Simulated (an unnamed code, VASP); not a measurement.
## Cross-check of Sb (Antimony) between VASP and the unnamed code

One calculation is typed for both programs; each brings its own data sets and cutoff. How far apart do they land? The cell comes out of the VASP series on this material, whose earlier steps may have relaxed, scaled or displaced it; both programs get it as it stands.

Program: the unnamed code. Level of theory: plane waves, with VASP 6.6.1 beside it; band structure at PBE and single point at PBE. Results are calculated unless marked as measured.

**1. Set-up**

It takes space group R-3m (No. 166, trigonal). Conventional cell: a = 4.378 Å, b = 4.378 Å, c = 11.601 Å, α = 90.00°, β = 90.00°, γ = 120.00°. Nearest to Sb lie 3 Sb at 2.94 Å.

As a file:

```cif
data_structure
_symmetry_space_group_name_H-M 'R-3m:H'
_symmetry_Int_Tables_number 166
_cell_length_a 4.3775
_cell_length_b 4.3775
_cell_length_c 11.6010
_cell_angle_alpha 90.000
_cell_angle_beta 90.000
_cell_angle_gamma 120.000
_cell_volume 192.52
loop_
_atom_site_label
_atom_site_type_symbol
_atom_site_symmetry_multiplicity
_atom_site_Wyckoff_symbol
_atom_site_fract_x
_atom_site_fract_y
_atom_site_fract_z
_atom_site_occupancy
Sb1 Sb 6 c 0.33333 0.66667 0.89842 1
```

**2. The unnamed code: band structure, PBE**

The unnamed code runs on its default PAW (the set named soft_2) files.

The same path points are solved in both programs, so levels can be compared one by one.

The input, input.yaml:

```yaml
crystal:
  lattice:
    - [2.1887527198, 1.263676972, 3.8670127935]
    - [-2.1887527198, 1.263676972, 3.8670127935]
    - [0.0, -2.527353944, 3.8670127935]
  atoms:
    - { symbol: Sb, position: [0.2317512478, 0.2317512478, 0.2317512478] }
    - { symbol: Sb, position: [0.7682487522, 0.7682487522, 0.7682487522] }
hamiltonian:
  xc: pbe
  pseudopotentials: { kind: paw }
kpoints:
  mp_grid: { grid: [6, 6, 6] }
  band_path:
    path:
      - [0.0, 0.0, 0.0]
      - [0.13333, 0.0, 0.0]
      - [0.3, 0.0, 0.0]
      - [0.46667, 0.0, 0.0]
      - [0.5, 0.04757, -0.04757]
      - [0.5, 0.12686, -0.12686]
      - [0.5, 0.20614, -0.20614]
      - [0.72719, 0.5, 0.27281]
      - [0.63981, 0.5, 0.36019]
      - [0.55243, 0.5, 0.44757]
      - [0.46667, 0.46667, 0.46667]
      - [0.3, 0.3, 0.3]
      - [0.13333, 0.13333, 0.13333]
      - [0.0, 0.0, 0.0]
      - [0.12298, 0.0, -0.12298]
      - [0.22136, 0.0, -0.22136]
      - [0.34433, 0.0, -0.34433]
      - [0.60486, 0.39514, 0.0]
      - [0.56117, 0.43883, 0.0]
      - [0.51748, 0.48252, 0.0]
      - [0.51748, 0.51748, 0.03171]
      - [0.56117, 0.56117, 0.111]
      - [0.60486, 0.60486, 0.19029]
      - [0.62233, 0.62233, 0.25533]
      - [0.57864, 0.57864, 0.34272]
      - [0.53495, 0.53495, 0.4301]
      - [0.5, 0.0, 0.0]
      - [0.58738, 0.12298, 0.12298]
      - [0.67476, 0.24595, 0.24595]
      - [0.76214, 0.36893, 0.36893]
    npoints: 1
scf:
  occupations: { method: gaussian, width: 0.05 }
  n_extra_bands: 7
output:
  forces: true
  stress: true
  eigenvalues: true
```

The run is started by

```
$ dft run input.yaml --threads 2 --pin off --max-ram 4608MiB --backend cpu --events-out ev --progress --plain --runs-dir out
```

Numbers of over 12 decimals in the logs are rounded to 6 here.

Output:

```text
scf.n_extra_bands = 7 over 15 filled bands (N_el = 30.0): the run solves 22 bands
Engine: dft, aarch64-unknown-linux-gnu
Pseudopotentials: kind: paw
Pseudopotential: Sb, paw, valence charge 15, recommended cutoff 420 eV (normal), Sb.paw
Functional definition: PBE
  parameter kappa = 0.804
  parameter beta = 0.066725
  exchange = pbe_x(kappa = kappa, mu = beta*pi^2/3)
  correlation = pbe_c(beta = beta)
Crystal: 2 atoms, lattice volume = 64.174 Å³
Basis set: ecut = 420 eV, 1285 PW (Γ), exchange–correlation on 64×64×64 points (8 copies of the dense FFT grid, shifted against one another)
Bands: 22, of which v1, the nominal top of the filled ones, is band 15 counted from 1 (14 counted from 0)
Symmetry: 12 space group operations
Space group: R-3m (ITA 166), of the structure as read, at distance tolerance 4.0e-5 Å
k-points: 32 of 216
Non-local potential: Sb, projectors of the file, l = 0: 2, l = 1: 2, l = 2: 2, l = 3: 2
PAW form: soft (Blöchl's): semilocal exchange-correlation on the pseudo side does not see the compensation charge
PAW one-centre angular grid: Sb, 590 points (default); XC on 64 Gauss nodes
Initial density: superposition of atomic densities (neutral atoms: chi_scale 0, normalization atom), corrected by the library's trained network
Initial wavefunctions: pseudopotential atomic-orbital guess
Functional: x = pbe(κ = 0.804, μ = 0.219515), c = pbe(β = 0.066725)
SCF iter   1: F=—  HF=-12969.001457 eV  |F-HF|=—  |Δ(HF+E_count)|=         —  Δρ=1.26e-3  dr2=8.11e-4  ethr=1.77e-3  ⟨swp⟩=7.6  Hψ=3844  notcnv=0  defer=7
preconditioner: auto → none  [insulator: Δε(μ)=0.302 eV  Ē_g=10.642 eV  σ=0.050 eV  W_gap=0.50  n_scr=14 (ndim 8)  ℏωp=14.7 eV  f_vac=0.005  D(μ)=0.63/eV (n_scr^D=0)  ε∞_Penn≈2.9]
SCF iter   2: F=—  HF=-12969.000189 eV  |F-HF|=—  |Δ(HF+E_count)|=   1.27e-3  Δρ=6.59e-4  dr2=2.41e-4  ethr=2.70e-6  ⟨swp⟩=2.4  Hψ=1474  notcnv=0  defer=25
SCF iter   3: F=—  HF=-12969.000252 eV  |F-HF|=—  |Δ(HF+E_count)|=   6.33e-5  Δρ=2.74e-4  dr2=3.45e-5  ethr=8.02e-7  ⟨swp⟩=3.0  Hψ=1115  notcnv=0  defer=25
SCF iter   4: F=—  HF=-12969.000285 eV  |F-HF|=—  |Δ(HF+E_count)|=   3.28e-5  Δρ=8.43e-5  dr2=3.48e-6  ethr=1.15e-7  ⟨swp⟩=3.0  Hψ=1115  notcnv=0  defer=25
SCF iter   5: F=—  HF=-12969.000283 eV  |F-HF|=—  |Δ(HF+E_count)|=   1.59e-6  Δρ=3.95e-5  dr2=9.65e-7  ethr=1.16e-8  ⟨swp⟩=2.8  Hψ=1123  notcnv=0  defer=25
SCF iter   6: F=-12969.000283 eV  HF=-12969.000283 eV  |F-HF|=3.79e-8  |Δ(HF+E_count)|=   3.29e-7  Δρ=7.29e-6  dr2=4.01e-8  ethr=3.33e-10  ⟨swp⟩=8.1  Hψ=3905  notcnv=0
SCF 1 converged in 6 iterations: F = -12969.000283 eV  dr2 = 4.01e-8
  greatest PAW one-centre occupation: 0.996 electrons in one spin orbital (limit 2), on the Sb atom at site 1 (counted from 0), in its partial waves of l = 2
NSCF: frozen V_eff on 30 k-points
SCF converged after 6 iterations
Free energy (F): -12969.000283 eV
Harris-Foulkes:  -12969.000283 eV  (|F-HF|=3.79e-8)
Internal energy: -12968.999499 eV  (E = F + TS)
E sigma→0 (E₀):  -12968.999891 eV
Entropy (-TS):   -0.000784 eV (-0.392 meV/atom)
Fermi energy:    9.150985 eV
--- Per-component energies (eV) ---
  E_band       = -362.136756
  E_kinetic    = 412.643810
  E_local      = -3295.116814  (includes V_loc(G=0)·N_el)
  E_nonlocal   = 723.939773
  E_hartree    = 1488.053649
  E_xc         = -276.331146
  E_vxc        = -191.711498  (∫ρ·V_xc dr)
  E_paw        = -9150.200750  (= ΣΔE_a)
  E_vpaw       = -988.008309  (= ΣTr[D̂ρ^β])
  E_aug_tail   = -0.000003  (compensation charges beyond the density's cutoff)
  E_ewald      = -2871.988018
  E_smearing   = -0.000784  (= −TS)
  E_closure    = 0.000000  (closes the sum)
  Σ components = -12969.000283   (vs F -12969.000283, Δ=0.00e0)
--- Forces (eV/Å), atoms counted from 1 ---
  atom   1  Sb     0.00000000    -0.00000000    -0.03725728
  atom   2  Sb    -0.00000000     0.00000000     0.03725728
  max |Σ_I F_I| component: 9.25e-18 eV/Å
--- Stress (GPa, compression-positive) ---
       -0.046236       0.000000      -0.000000
        0.000000      -0.046236       0.000000
       -0.000000       0.000000       0.002521
  P = ⅓ Tr σ = -0.0300 GPa (-0.300 kbar)
--- Band table (eV; the first three rows and the last of 32) ---
  k-point 0: bands = [... 11 lower, 4.0823, 7.2529, 7.5117, 7.5117, 11.0958, 11.7514, 11.7514, 14.4737, ... 3 higher]
  k-point 1: bands = [... 11 lower, 3.1125, 7.2761, 7.4297, 7.7949, 10.8734, 11.1227, 11.2074, 13.8498, ... 3 higher]
  k-point 2: bands = [... 11 lower, 1.2866, 7.2823, 7.3128, 8.3213, 9.8206, 10.0425, 10.2852, 14.8322, ... 3 higher]
  k-point 31: bands = [... 11 lower, 0.5495, 7.9306, 7.9306, 8.6439, 9.4978, 9.4978, 10.2945, 15.9673, ... 3 higher]
```

It took 5.7 s on 2 threads of Arm Neoverse N1, shared host; peak memory 0.33 GiB.

In the SCF lines HF is the Harris–Foulkes energy and dr2 the Hartree energy of the density residual, in eV; the loop may stop once dr2 is under the threshold and the program's other checks hold. Hψ counts applications of the Hamiltonian.

**3. VASP: band structure, PBE**

The same cell, functional, mesh and smearing now go to VASP, with its own data sets and cutoff.

Lines of VASP's logs that name or quote its potential files are left out.

The input, INCAR:

```
SYSTEM = Sb
PREC = Accurate
ENCUT = 400
EDIFF = 1E-06
NELM = 100
ISMEAR = 0
SIGMA = 0.05
LREAL = .FALSE.
ALGO = Normal
GGA = PE
NBANDS = 17
LORBIT = 11
LWAVE = .FALSE.
LCHARG = .FALSE.
KPAR = 2
```

The input, POSCAR:

```
Sb
1.0
    2.1887527198      1.2636769720      3.8670127935
   -2.1887527198      1.2636769720      3.8670127935
    0.0000000000     -2.5273539440      3.8670127935
Sb
2
Direct
    0.2317512478      0.2317512478      0.2317512478
    0.7682487522      0.7682487522      0.7682487522
```

The input, KPOINTS:

```
Automatic mesh
0
Gamma
6 6 6
0 0 0
```

The input, KPOINTS_OPT:

```
Line mode
16
Line-mode
Reciprocal
  0.00000000   0.00000000   0.00000000 GAMMA
  0.50000000   0.00000000   0.00000000 L

  0.50000000   0.00000000   0.00000000 L
  0.50000000   0.23785842  -0.23785842 B1

  0.76214158   0.50000000   0.23785842 B
  0.50000000   0.50000000   0.50000000 Z

  0.50000000   0.50000000   0.50000000 Z
  0.00000000   0.00000000   0.00000000 GAMMA

  0.00000000   0.00000000   0.00000000 GAMMA
  0.36892921   0.00000000  -0.36892921 X

  0.63107079   0.36892921   0.00000000 Q
  0.50000000   0.50000000   0.00000000 F

  0.50000000   0.50000000   0.00000000 F
  0.63107079   0.63107079   0.23785842 P1

  0.63107079   0.63107079   0.23785842 P1
  0.50000000   0.50000000   0.50000000 Z

  0.50000000   0.00000000   0.00000000 L
  0.76214158   0.36892921   0.36892921 P
```

The projector-augmented-wave data sets are Sb (PBE family, release 64).

The run is started by

```
$ mpirun -np 2 vasp_std
```

Output:

```text
[banner, memory and clock lines left out]
running    2 mpi-ranks, on    1 nodes
 distrk:  each k-point on    1 cores,    2 groups
 distr:  one band on    1 cores,    1 groups

 POSCAR found type information on POSCAR Sb
 POSCAR found :  1 types and       2 ions
 LDA part: xc-table for (Slater+PW92), standard interpolation
 POSCAR, INCAR and KPOINTS ok, starting setup
 FFT: planning ... GRIDC
 FFT: planning ... GRID_SOFT
 FFT: planning ... GRID
 WAVECAR not read
 entering main loop
       N       E                     dE             d eps       ncg     rms          rms(c)
DAV:   1     0.265723698396E+02    0.26572E+02   -0.28476E+03  1088   0.370E+02
DAV:   2    -0.675505454571E+01   -0.33327E+02   -0.31568E+02  1420   0.785E+01
DAV:   3    -0.828507315393E+01   -0.15300E+01   -0.15245E+01  1266   0.171E+01
DAV:   4    -0.829779465703E+01   -0.12722E-01   -0.12720E-01  1435   0.192E+00
DAV:   5    -0.829797132374E+01   -0.17667E-03   -0.17666E-03  1373   0.229E-01    0.281E+00
DAV:   6    -0.829690482564E+01    0.10665E-02   -0.22474E-03  1377   0.231E-01    0.169E+00
DAV:   7    -0.829631682570E+01    0.58800E-03   -0.55932E-03  1248   0.351E-01    0.826E-02
DAV:   8    -0.829645265641E+01   -0.13583E-03   -0.15594E-04  1391   0.563E-02    0.214E-02
DAV:   9    -0.829647888385E+01   -0.26227E-04   -0.29095E-05  1211   0.231E-02    0.475E-03
DAV:  10    -0.829647977686E+01   -0.89301E-06   -0.21943E-06  1422   0.647E-03
   1 F= -.82964798E+01 E0= -.82960880E+01  d E =-.783597E-03
 Start KPOINTS_OPT (optional k-point list driver)
k-point batch [1-32\144]
       N       E                     dE             ncg
DAV:   1     0.161976577629E+04   -0.46191E+04     1088
DAV:   2     0.546765983732E+03   -0.10730E+04     1468
DAV:   3     0.496879356150E+03   -0.49887E+02     1331
DAV:   4     0.496493304010E+03   -0.38605E+00     1417
DAV:   5     0.496488407540E+03   -0.48965E-02     1429
DAV:   6     0.496488317859E+03   -0.89682E-04     1411
DAV:   7     0.496488315942E+03   -0.19162E-05     1280
DAV:   8     0.496488315827E+03   -0.11559E-06     1054
[...]
k-point batch [129-144\144]
       N       E                     dE             ncg
DAV:   1     0.485717704563E+04   -0.35615E+04      544
DAV:   2     0.433499526147E+04   -0.52218E+03      737
DAV:   3     0.431269573116E+04   -0.22300E+02      658
DAV:   4     0.431250682844E+04   -0.18890E+00      670
DAV:   5     0.431250411238E+04   -0.27161E-02      698
DAV:   6     0.431250405643E+04   -0.55944E-04      694
DAV:   7     0.431250405507E+04   -0.13659E-05      641
DAV:   8     0.431250405501E+04   -0.54883E-07      502
```

OUTCAR, selected parts (step 3):

```text
ion  position               nearest neighbor table
   1  0.232  0.232  0.232-   2 2.94   2 2.94   2 2.94   2 3.46   2 3.46   2 3.46
   2  0.768  0.768  0.768-   1 2.94   1 2.94   1 2.94   1 3.46   1 3.46   1 3.46

  LATTYP: Found a trigonal (rhomboedric) cell.
 ALAT       =     4.6196651289
 COS(alpha) =     0.5510454243

 Subroutine GETGRP returns: Found 12 space group operations
 (whereof 12 operations were pure point group operations)

The static configuration has the point symmetry D_3d.

 Found     32 irreducible k-points:

   k-points           NKPTS =     32   k-points in BZ     NKDIM =     32   number of bands    NBANDS=     17

   dimension x,y,z NGX =    30 NGY =   30 NGZ =   30
   dimension x,y,z NGXF=    60 NGYF=   60 NGZF=   60

   ENCUT  =  400.0 eV  29.40 Ry    5.42 a.u.   7.53  7.53  7.53*2*pi/ulx,y,z

   NELECT =      10.0000    total number of electrons

 k-points in reciprocal lattice and weights: Automatic mesh
   0.00000000  0.00000000  0.00000000       0.005
   0.16666667  0.00000000 -0.00000000       0.028
   0.33333333  0.00000000 -0.00000000       0.028
   0.50000000  0.00000000 -0.00000000       0.014
   0.16666667  0.16666667 -0.00000000       0.028
   0.33333333  0.16666667 -0.00000000       0.056
   0.50000000  0.16666667 -0.00000000       0.056
  -0.33333333  0.16666667 -0.00000000       0.056
  -0.16666667  0.16666667  0.00000000       0.028
[...]
-0.33333333  0.50000000  0.33333333       0.028
   0.50000000  0.50000000  0.50000000       0.005

 average (electrostatic) potential at core
       1 -86.5480       2 -86.5480

 E-fermi :   6.5090

 k-point     1 :       0.0000    0.0000    0.0000
  band No.  band energies     occupation
      1      -5.7538      2.00000
      2       1.4588      2.00000
      3       4.6146      2.00000
      4       4.8654      2.00000
      5       4.8654      2.00000
      6       8.4303      0.00000
      7       9.1043      0.00000
      8       9.1043      0.00000
      9      11.7759      0.00000
     10      11.7759      0.00000
    ...

 k-point     2 :       0.1667    0.0000   -0.0000
  band No.  band energies     occupation
      1      -5.4655      2.00000
      2       0.4804      2.00000
      3       4.6351      2.00000
      4       4.7818      2.00000
      5       5.1574      2.00000
      6       8.2207      0.00000
      7       8.4791      0.00000
      8       8.5674      0.00000
      9      11.1686      0.00000
     10      11.6643      0.00000
    ...

 k-point     3 :       0.3333    0.0000   -0.0000
  band No.  band energies     occupation
      1      -4.6225      2.00000
      2      -1.3534      2.00000
      3       4.6425      2.00000
      4       4.6617      2.00000
      5       5.6861      2.00000
      6       7.1793      0.00000
      7       7.4017      0.00000
      8       7.6517      0.00000
      9      12.1520      0.00000
     10      12.9163      0.00000
    ...

  Total        0.0030626      0.0030626      0.0059150      0.0000000      0.0000000      0.0000000
  in kB        0.0764613      0.0764613      0.1476738      0.0000000      0.0000000      0.0000000
  external PRESSURE =       0.1001988 kB  Pullay stress =       0.0000000 kB

  energy-cutoff  :      400.00
  volume of cell :       64.17
      direct lattice vectors                 reciprocal lattice vectors
     2.188752720  1.263676972  3.867012793     0.228440607  0.131890246  0.086199180
    -2.188752720  1.263676972  3.867012793    -0.228440607  0.131890246  0.086199180
     0.000000000 -2.527353944  3.867012793     0.000000000 -0.263780492  0.086199180

 POSITION                                       TOTAL-FORCE (eV/Angst)
 -----------------------------------------------------------------------------------
      0.00000      0.00000      2.68856         0.000000      0.000000     -0.000347
      0.00000      0.00000      8.91248         0.000000     -0.000000      0.000347
 -----------------------------------------------------------------------------------
    total drift:                                0.000000      0.000000      0.000000

  FREE ENERGIE OF THE ION-ELECTRON SYSTEM (eV)
  ---------------------------------------------------
  free  energy   TOTEN  =        -8.2964797769 eV

  energy  without entropy=       -8.2956961796  energy(sigma->0) =       -8.29608798

 total charge
# of ion       s       p       d       tot
------------------------------------------
    1        1.218   1.129   0.031   2.378
    2        1.218   1.129   0.031   2.378
--------------------------------------------------
tot          2.437   2.258   0.062   4.757

[... 3 further parts left out ...]
```

The run ends at a pressure of 0.01 GPa, with forces up to 3.5e-4 eV/Å.

**4. Comparison**

Known differences besides the PAW data sets themselves: the data sets hold 30 valence electrons in the unnamed code (default PAW (the set named soft_2) files) and 10 in VASP; the cutoff is 420 eV in the unnamed code and 400 eV in VASP; VASP leaves aspherical gradient terms in its spheres out (LASPH is not set), the unnamed code keeps them. Total energies have different zeros and are not compared.

The two programs side by side:

| quantity | unnamed code | VASP | difference |
| --- | --- | --- | --- |
| pressure (GPa) | -0.03 | 0.01 | -0.04 |

At this near-relaxed geometry the largest component of a force difference is 37 meV/Å. Levels from 3 eV below to 2 eV above the Fermi level differ by 9 meV r.m.s. and 33 meV at most; each VASP level is matched to the nearest of the unnamed code, which flatters the figure a little. The unnamed code's pressure holds a Pulay correction of 0.03 GPa; VASP's holds none.

**5. Looking for the cause**

The difference is large enough to ask for its cause, so further runs change the set-up of one program at a time, as the table lists.

| run | r.m.s. force difference (meV/Å) |
| --- | --- |
| as above | 21 |
| unnamed code's all-electron LAPW method | 21 |
| unnamed code's larger PAW set (cutoff 430 eV) | 21 |
| norm-conserving potentials (cutoff 1088 eV) | 21 |

Wall times of the further runs, in the table's order: the unnamed code 21 s, the unnamed code 7.2 s and the unnamed code 23 s, on 2 threads of Arm Neoverse N1, shared host.

(Continued in part 2 of 2.)

[Lines on the potential files, build, host, timing and source positions are cut from VASP's logs without a mark.]

[Logs are printed without paths, hosts, clocks, repeated set-up lines and the standing remarks that a program may print on its own settings, such as how far it seeks lower states.]

[Hosts, paths, dates, database ids (printed as entryN), source tags and the programs' standing remarks are cut or masked in the printed files.]
